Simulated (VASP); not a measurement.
# Na3In (Fm-3m) in VASP: a series of runs

Runs on Na3In. Level: r2SCAN. Tasks: single point.

All numbers are computed with VASP 6.6.1; they aren't measurements. Logs are shortened: lines on timing, memory, paths and dates and some standing lists are left out, and cuts for length are marked.

## 1. The cell of the first run

Symmetry: Fm-3m, No. 225, cubic system. Conventional cell: a = 7.781 Å, b = 7.781 Å, c = 7.781 Å, α = 90.00°, β = 90.00°, γ = 90.00°. Within 4.4 Å of Na (site symmetry -43m) lie 10 Na at 3.37 to 3.89 Å and 4 In at 3.37 Å. Na (site symmetry m-3m) has 8 Na at 3.37 Å and 6 In at 3.89 Å within 4.4 Å. Within 4.4 Å of In (site symmetry m-3m) lie 14 Na at 3.37 to 3.89 Å.

## 2. Single point, r2SCAN

Contents of POSCAR:

```
Na3In
1.0
    0.0000000000      3.8904590000      3.8904590000
    3.8904590000      0.0000000000      3.8904590000
    3.8904590000      3.8904590000      0.0000000000
Na In
3 1
Direct
    0.2500000000      0.2500000000      0.2500000000
    0.7500000000      0.7500000000      0.7500000000
    0.5000000000      0.5000000000      0.5000000000
    0.0000000000      0.0000000000      0.0000000000
```

Contents of INCAR.step1:

```
SYSTEM = Na3In
ALGO     = Normal         ! electronic algorithm
EDIFF    = 1E-4           ! SCF threshold, eV
ENCUT    = 520            ! plane-wave cutoff, eV
GGA      = PE             ! functional
ISMEAR   = 0              ! smearing method
LASPH    = .True.         ! aspherical terms in the spheres
LCHARG   = .False.        ! write CHGCAR
LREAL    = .False.        ! projectors in reciprocal space
LWAVE    = .True.         ! write WAVECAR
NBANDS   = 25             ! bands
NELM     = 100            ! most SCF steps
PREC     = Accurate       ! precision mode
SIGMA    = 0.5            ! smearing width, eV
```

Contents of INCAR.step2:

```
SYSTEM = Na3In
ALGO     = Normal         ! electronic algorithm
EDIFF    = 1E-6           ! SCF threshold, eV
ENCUT    = 520            ! plane-wave cutoff, eV
ISIF     = 2              ! what is computed and relaxed
ISMEAR   = 0              ! smearing method
ISTART   = 1            
LASPH    = .True.         ! aspherical terms in the spheres
LCHARG   = .False.        ! write CHGCAR
LMIXTAU  = .True.       
LREAL    = .False.        ! projectors in reciprocal space
LWAVE    = .False.        ! write WAVECAR
METAGGA  = R2SCAN         ! meta-GGA
NBANDS   = 25             ! bands
NELM     = 100            ! most SCF steps
PREC     = Accurate       ! precision mode
SIGMA    = 0.5            ! smearing width, eV
```

Contents of KPOINTS:

```
k-points
0
Gamma
  5 5 5
  0 0 0
```

Potentials or basis: VASP PAW PBE potentials, release 64 (Na_pv, In_d).

Started as:

```sh
cat potpaw_PBE.64/Na_pv/POTCAR potpaw_PBE.64/In_d/POTCAR > POTCAR
cp INCAR.step1 INCAR
mpirun -np 1 vasp_std > vasp.out
cp INCAR.step2 INCAR
mpirun -np 1 vasp_std > vasp.out
```

OUTCAR:

```text
SYSTEM = Na3In
   EDIFF = 1E-6
   ENCUT = 520
   ISIF = 2
   ISMEAR = 0
   ISTART = 1
   LASPH = .True.
   LREAL = .False.
   METAGGA = R2SCAN
   NELM = 100
   PREC = Accurate

 ion  position               nearest neighbor table
   1  0.250  0.250  0.250-   4 3.37   4 3.37   4 3.37   4 3.37
   2  0.750  0.750  0.750-   4 3.37   4 3.37   4 3.37   4 3.37
   3  0.500  0.500  0.500-
   4  0.000  0.000  0.000-   2 3.37   2 3.37   2 3.37   1 3.37   2 3.37   1 3.37   1 3.37   1 3.37

  LATTYP: Found a face centered cubic cell.
 ALAT       =     7.7809180000

  Lattice vectors:

 A1 = (   0.0000000000,   3.8904590000,   3.8904590000)
 A2 = (   3.8904590000,   0.0000000000,   3.8904590000)
 A3 = (   3.8904590000,   3.8904590000,   0.0000000000)

Analysis of symmetry for initial positions (statically):
=====================================================================
 Subroutine PRICEL returns:
 Original cell was already a primitive cell.

 Routine SETGRP: Setting up the symmetry group for a
 face centered cubic supercell.

 Subroutine GETGRP returns: Found 48 space group operations
 (whereof 48 operations were pure point group operations)
 out of a pool of 48 trial point group operations.

The static configuration has the point symmetry O_h .

Analysis of symmetry for dynamics (positions and initial velocities):
=====================================================================
 Subroutine PRICEL returns:
 Original cell was already a primitive cell.

 Routine SETGRP: Setting up the symmetry group for a
 face centered cubic supercell.

 Subroutine GETGRP returns: Found 48 space group operations
 (whereof 48 operations were pure point group operations)
 out of a pool of 48 trial point group operations.

The dynamic configuration has the point symmetry O_h .

 Subroutine INISYM returns: Found 48 space group operations
 (whereof 48 operations are pure point group operations),
 and found     1 'primitive' translations

----------------------------------------------------------------------------------------

                                     Primitive cell
[... 73 lines left out ...]
   ICHARG =      0    charge: 1-file 2-atom 10-const
   ISPIN  =      1    spin polarized calculation?
   LNONCOLLINEAR =      F non collinear calculations
   LSORBIT =      F    spin-orbit coupling
   LASPH  =      T    aspherical Exc in radial PAW
   ENCUT  =  520.0 eV  38.22 Ry    6.18 a.u.  10.23 10.23 10.23*2*pi/ulx,y,z
   NELM   =    100;   NELMIN=  2; NELMDL=  0     # of ELM steps
   EDIFF  = 0.1E-05   stopping-criterion for ELM
   LREAL  =      F    real-space projection
   EDIFFG = 0.1E-04   stopping-criterion for IOM
   NSW    =      0    number of steps for IOM
   IBRION =     -1    ionic relax: 0-MD 1-quasi-New 2-CG
   NFREE  =      0    steps in history (QN), initial steepest desc. (CG)
   ISIF   =      2    stress and relaxation
   ISYM   =      2    0-nonsym 1-usesym 2-fastsym
   POTIM  = 0.5000    time-step for ionic-motion
   TEBEG  =    0.0;   TEEND  =   0.0 temperature during run
   PSTRESS=    0.0 pullay stress
   NELECT =      34.0000    total number of electrons
   NUPDOWN=      -1.0000    fix difference up-down
   EMIN   =  10.00;   EMAX   =-10.00  energy-range for DOS
   EFERMI =   0.00;   METHOD = LEGACY
   ISMEAR =     0;   SIGMA  =   0.50  broadening in eV -4-tet -1-fermi 0-gaus
   EFERMI_NEDOS =   21; number of points for ismear=-14 and -15
   IALGO  =     38    algorithm
   IMIX   =      4    mixing-type and parameters
     AMIX     =   0.40;   BMIX     =  1.00
     AMIX_MAG =   1.60;   BMIX_MAG =  1.00
  volume/ion in A,a.u.               =      29.44       198.69
  Fermi-wavevector in a.u.,A,eV,Ry     =   1.081991  2.044666 15.928401  1.170704
  Thomas-Fermi vector in A             =   2.218021
   LORBIT       =      0    0 simple, 1 ext, 2 COOP (PROOUT), +10 PAW based schemes
   METAGGA = R2SCAN    functional components
   LHFCALC =     F    Hartree Fock is set to
   AEXX    =    0.0000 exact exchange contribution
   IVDW    =     0    specifies the selected vdW correction
   LEPSILON=     F    determine dielectric tensor
   LRPA    =     F    only Hartree local field effects (RPA)
 non-spin polarized calculation
 Gauss-broadening in eV      SIGMA  =   0.50
  energy-cutoff  :      520.00
  volume of cell :      117.77
 maximum number of plane-waves:      3188
 NGX is ok and might be reduce to    42
   NGX = 21   NGY = 21   NGZ = 21

 number of electron      34.0000037 magnetization

 Free energy of the ion-electron system (eV)
  ---------------------------------------------------
  ext. energy  EPLUGINS =         0.00000000
  ---------------------------------------------------
  free energy    TOTEN  =       -33.76371468 eV

  energy without entropy =      -33.50545133  energy(sigma->0) =      -33.63458300

 E-fermi :   2.0138     XC(G=0):  -8.2947

 val. band max:        1.9521700000   @ k =   0.4000   0.2000   0.0000
 cond. band min:       2.2672590885   @ k =   0.4000   0.2000   0.0000
 fundamental gap:      0.3150890884
 Fermi energy:         2.0137617851

 k-point     1 :       0.0000    0.0000    0.0000
  band No.  band energies     occupation
      1     -23.9332      2.00000
      2     -23.9328      2.00000
      3     -23.9328      2.00000
      4     -23.4488      2.00000
      5     -23.4483      2.00000
      6     -23.4483      2.00000
[... 269 lines left out ...]
     24       8.7352      0.00000
     25      10.2306      0.00000

------------------------ aborting loop because EDIFF is reached ----------------------------------------

  FORCE on cell =-STRESS in cart. coord.  units (eV):
  Direction    XX          YY          ZZ          XY          YZ          ZX
  --------------------------------------------------------------------------------------
  -------------------------------------------------------------------------------------
  Total       -0.0164012     -0.0164012     -0.0164012     -0.0000000     -0.0000000      0.0000000
  in kB       -0.2231283     -0.2231283     -0.2231283     -0.0000000     -0.0000000      0.0000000
  external PRESSURE =      -0.2231283 kB  Pullay stress =       0.0000000 kB

 VOLUME and BASIS-vectors are now :
 -----------------------------------------------------------------------------
  energy-cutoff  :      520.00
  volume of cell :      117.77
      direct lattice vectors                 reciprocal lattice vectors
     0.000000000  3.890459000  3.890459000    -0.128519540  0.128519540  0.128519540
     3.890459000  0.000000000  3.890459000     0.128519540 -0.128519540  0.128519540
     3.890459000  3.890459000  0.000000000     0.128519540  0.128519540 -0.128519540

 POSITION                                       TOTAL-FORCE (eV/Angst)
 -----------------------------------------------------------------------------------
      1.94523      1.94523      1.94523         0.000000      0.000000      0.000000
      5.83569      5.83569      5.83569        -0.000000     -0.000000     -0.000000
      3.89046      3.89046      3.89046         0.000000     -0.000000     -0.000000
      0.00000      0.00000      0.00000         0.000000     -0.000000     -0.000000
 -----------------------------------------------------------------------------------
    total drift:                               -0.000000     -0.000000      0.000000

  FREE ENERGIE OF THE ION-ELECTRON SYSTEM (eV)
  ---------------------------------------------------
  free  energy   TOTEN  =       -33.7637146828 eV

  energy  without entropy=      -33.5054513256  energy(sigma->0) =      -33.63458300
```

OUTCAR.step1:

```text
SYSTEM = Na3In
   EDIFF = 1E-4
   ENCUT = 520
   GGA = PE
   ISMEAR = 0
[... 492 lines left out ...]
      1.94523      1.94523      1.94523         0.000000      0.000000     -0.000000
      5.83569      5.83569      5.83569        -0.000000     -0.000000      0.000000
      3.89046      3.89046      3.89046         0.000000     -0.000000      0.000000
      0.00000      0.00000      0.00000         0.000000     -0.000000      0.000000
 -----------------------------------------------------------------------------------
    total drift:                               -0.000000     -0.000000      0.000000

  FREE ENERGIE OF THE ION-ELECTRON SYSTEM (eV)
  ---------------------------------------------------
  free  energy   TOTEN  =        -6.8788168353 eV

  energy  without entropy=       -6.6271073006  energy(sigma->0) =       -6.75296207
```

Run time: 4.2 min. Hardware: 1 thread of AMD EPYC 7R13, shared host; peak memory 0.26 GiB.

What came out:

| Property | Result |
| --- | --- |
| Free energy | -33.7637 eV |
| Pressure | 0.0 GPa |
| Band gap on the k mesh | zero (bands 17 and 18 overlap by 1.65 eV) |

Caveat: so wide a smearing shifts energies and pressures; the PAW data sets were made with another functional, which shifts forces and pressure a little; spin-orbit coupling is left out, which moves the levels of the heavy elements.

## 3. Single point, r2SCAN

POSCAR is that of step 2.

Contents of INCAR.step1:

```
PREC     = Accurate       # precision mode
ENCUT    = 520            # plane-wave cutoff, eV
ISMEAR   = 0              # smearing method
SIGMA    = 0.3            # smearing width, eV
LREAL    = F              # projectors in reciprocal space
LASPH    = T              # aspherical terms in the spheres
NELM     = 60             # most SCF steps
NBANDS   = 25             # bands
GGA      = PE             # functional
ALGO     = Normal         # electronic algorithm
EDIFF    = 1E-4           # SCF threshold, eV
LWAVE    = T              # write WAVECAR
LCHARG   = F              # write CHGCAR
```

Contents of INCAR.step2:

```
PREC     = Accurate       # precision mode
ENCUT    = 520            # plane-wave cutoff, eV
EDIFF    = 1E-6           # SCF threshold, eV
ISMEAR   = 0              # smearing method
SIGMA    = 0.3            # smearing width, eV
LREAL    = F              # projectors in reciprocal space
LASPH    = T              # aspherical terms in the spheres
NELM     = 60             # most SCF steps
ALGO     = Normal         # electronic algorithm
ISIF     = 2              # what is computed and relaxed
LWAVE    = F              # write WAVECAR
LCHARG   = F              # write CHGCAR
METAGGA  = R2SCAN         # meta-GGA
LMIXTAU  = T            
NBANDS   = 25             # bands
ISTART   = 1
```

Contents of KPOINTS:

```
Automatic mesh
0
Gamma
  5 5 5
```

Potentials or basis: VASP PAW PBE potentials, release 64 (Na_pv, In_d).

Started as:

```sh
cat potpaw_PBE.64/Na_pv/POTCAR potpaw_PBE.64/In_d/POTCAR > POTCAR
cp INCAR.step1 INCAR
mpirun -np 1 vasp_std > vasp.out
cp INCAR.step2 INCAR
mpirun -np 1 vasp_std > vasp.out
```

OUTCAR:

```text
PREC = Accurate
   ENCUT = 520
   EDIFF = 1E-6
   ISMEAR = 0
   LREAL = F
   LASPH = T
   NELM = 60
   ISIF = 2
   METAGGA = R2SCAN
   ISTART = 1

 ion  position               nearest neighbor table
   1  0.250  0.250  0.250-   4 3.37   4 3.37   4 3.37   4 3.37
   2  0.750  0.750  0.750-   4 3.37   4 3.37   4 3.37   4 3.37
   3  0.500  0.500  0.500-
   4  0.000  0.000  0.000-   2 3.37   2 3.37   2 3.37   1 3.37   2 3.37   1 3.37   1 3.37   1 3.37

[... 461 lines left out ...]

  FORCE on cell =-STRESS in cart. coord.  units (eV):
  Direction    XX          YY          ZZ          XY          YZ          ZX
  --------------------------------------------------------------------------------------
  -------------------------------------------------------------------------------------
  Total       -0.0408372     -0.0408372     -0.0408372     -0.0000000      0.0000000     -0.0000000
  in kB       -0.5555639     -0.5555639     -0.5555639     -0.0000000      0.0000000     -0.0000000
  external PRESSURE =      -0.5555639 kB  Pullay stress =       0.0000000 kB

 VOLUME and BASIS-vectors are now :
 -----------------------------------------------------------------------------
  energy-cutoff  :      520.00
  volume of cell :      117.77
      direct lattice vectors                 reciprocal lattice vectors
     0.000000000  3.890459000  3.890459000    -0.128519540  0.128519540  0.128519540
     3.890459000  0.000000000  3.890459000     0.128519540 -0.128519540  0.128519540
     3.890459000  3.890459000  0.000000000     0.128519540  0.128519540 -0.128519540

 POSITION                                       TOTAL-FORCE (eV/Angst)
 -----------------------------------------------------------------------------------
      1.94523      1.94523      1.94523         0.000000      0.000000     -0.000000
      5.83569      5.83569      5.83569        -0.000000     -0.000000      0.000000
      3.89046      3.89046      3.89046         0.000000      0.000000      0.000000
      0.00000      0.00000      0.00000         0.000000      0.000000      0.000000
 -----------------------------------------------------------------------------------
    total drift:                               -0.000000     -0.000000      0.000000

  FREE ENERGIE OF THE ION-ELECTRON SYSTEM (eV)
  ---------------------------------------------------
  free  energy   TOTEN  =       -33.6803573113 eV

  energy  without entropy=      -33.5855690353  energy(sigma->0) =      -33.63296317
```

OSZICAR.step1:

```text
N       E                     dE             d eps       ncg     rms          rms(c)
DAV:   1     0.309669989618E+03    0.30967E+03   -0.17447E+04   500   0.152E+03
DAV:   2     0.152460978357E+02   -0.29442E+03   -0.29006E+03   500   0.413E+02
DAV:   3    -0.620981632727E+01   -0.21456E+02   -0.21312E+02   624   0.134E+02
DAV:   4    -0.681881520124E+01   -0.60900E+00   -0.60851E+00   540   0.243E+01
DAV:   5    -0.684874596018E+01   -0.29931E-01   -0.29929E-01   754   0.473E+00    0.167E+00
DAV:   6    -0.681335510767E+01    0.35391E-01   -0.39028E-02   650   0.316E+00    0.893E-01
DAV:   7    -0.679788923793E+01    0.15466E-01   -0.40778E-02   602   0.206E+00    0.224E-01
DAV:   8    -0.679806336428E+01   -0.17413E-03   -0.48791E-03   594   0.726E-01    0.648E-02
DAV:   9    -0.679805598623E+01    0.73780E-05   -0.45359E-04   535   0.212E-01
   1 F= -.67980560E+01 E0= -.67524309E+01  d E =-.912501E-01
```

Run time: 4.1 min. Hardware: 1 thread of AMD EPYC 7R13, shared host; peak memory 0.26 GiB.

Results:

| Quantity | Value |
| --- | --- |
| Free energy | -33.6804 eV |
| Pressure | -0.1 GPa |
| Band gap on the k mesh | zero (bands 17 and 18 overlap by 1.65 eV) |

Caveat: so wide a smearing shifts energies and pressures; the PAW data sets were made with another functional, which shifts forces and pressure a little; spin-orbit coupling is left out, which moves the levels of the heavy elements.

## 4. Single point, r2SCAN

POSCAR is that of step 3.

Contents of INCAR.step1:

```
  ALGO = Normal
  EDIFF = 1E-4
  ENCUT = 520
  GGA = PE
  ISMEAR = 0
  LASPH = T
  LCHARG = F
  LREAL = F
  LWAVE = T
  NBANDS = 25
  NELM = 60
  PREC = Accurate
  SIGMA = 0.2
```

Contents of INCAR.step2:

```
  ALGO = Normal
  EDIFF = 1E-6
  ENCUT = 520
  ISIF = 2
  ISMEAR = 0
  ISTART = 1
  LASPH = T
  LCHARG = F
  LMIXTAU = T
  LREAL = F
  LWAVE = F
  METAGGA = R2SCAN
  NBANDS = 25
  NELM = 60
  PREC = Accurate
  SIGMA = 0.2
```

Contents of KPOINTS:

```
k-points
0
Gamma
  5 5 5
```

Started as:

```sh
cat potpaw_PBE.64/Na_pv/POTCAR potpaw_PBE.64/In_d/POTCAR > POTCAR
cp INCAR.step1 INCAR
mpirun -np 1 vasp_std > vasp.out
cp INCAR.step2 INCAR
mpirun -np 1 vasp_std > vasp.out
```

Wall time 5.2 min (1 thread of AMD EPYC 7R13, shared host); peak memory 0.26 GiB.

Results (log left out):

```yaml
Free_energy: -33.6534 eV
Pressure: -0.1 GPa
Band_gap_on_the_k_mesh: zero (bands 17 and 18 overlap by 1.65 eV)
```

Levels at points of the mesh, in eV from the Fermi level:
| k point | band 13 | band 14 | band 15 | band 16 | band 17 | band 18 | band 19 | band 20 | band 21 | band 22 |
| --- | --- | --- | --- | --- | --- | --- | --- | --- | --- | --- |
| (0.00, 0.00, 0.00) | -14.70 | -14.70 | -6.07 | 1.24 | 1.24 | 1.24 | 1.87 | 3.74 | 3.74 | 3.74 |

Caveat: the PAW data sets were made with another functional, which shifts forces and pressure a little; spin-orbit coupling is left out, which moves the levels of the heavy elements.

(Continued in part 2 of 2.)
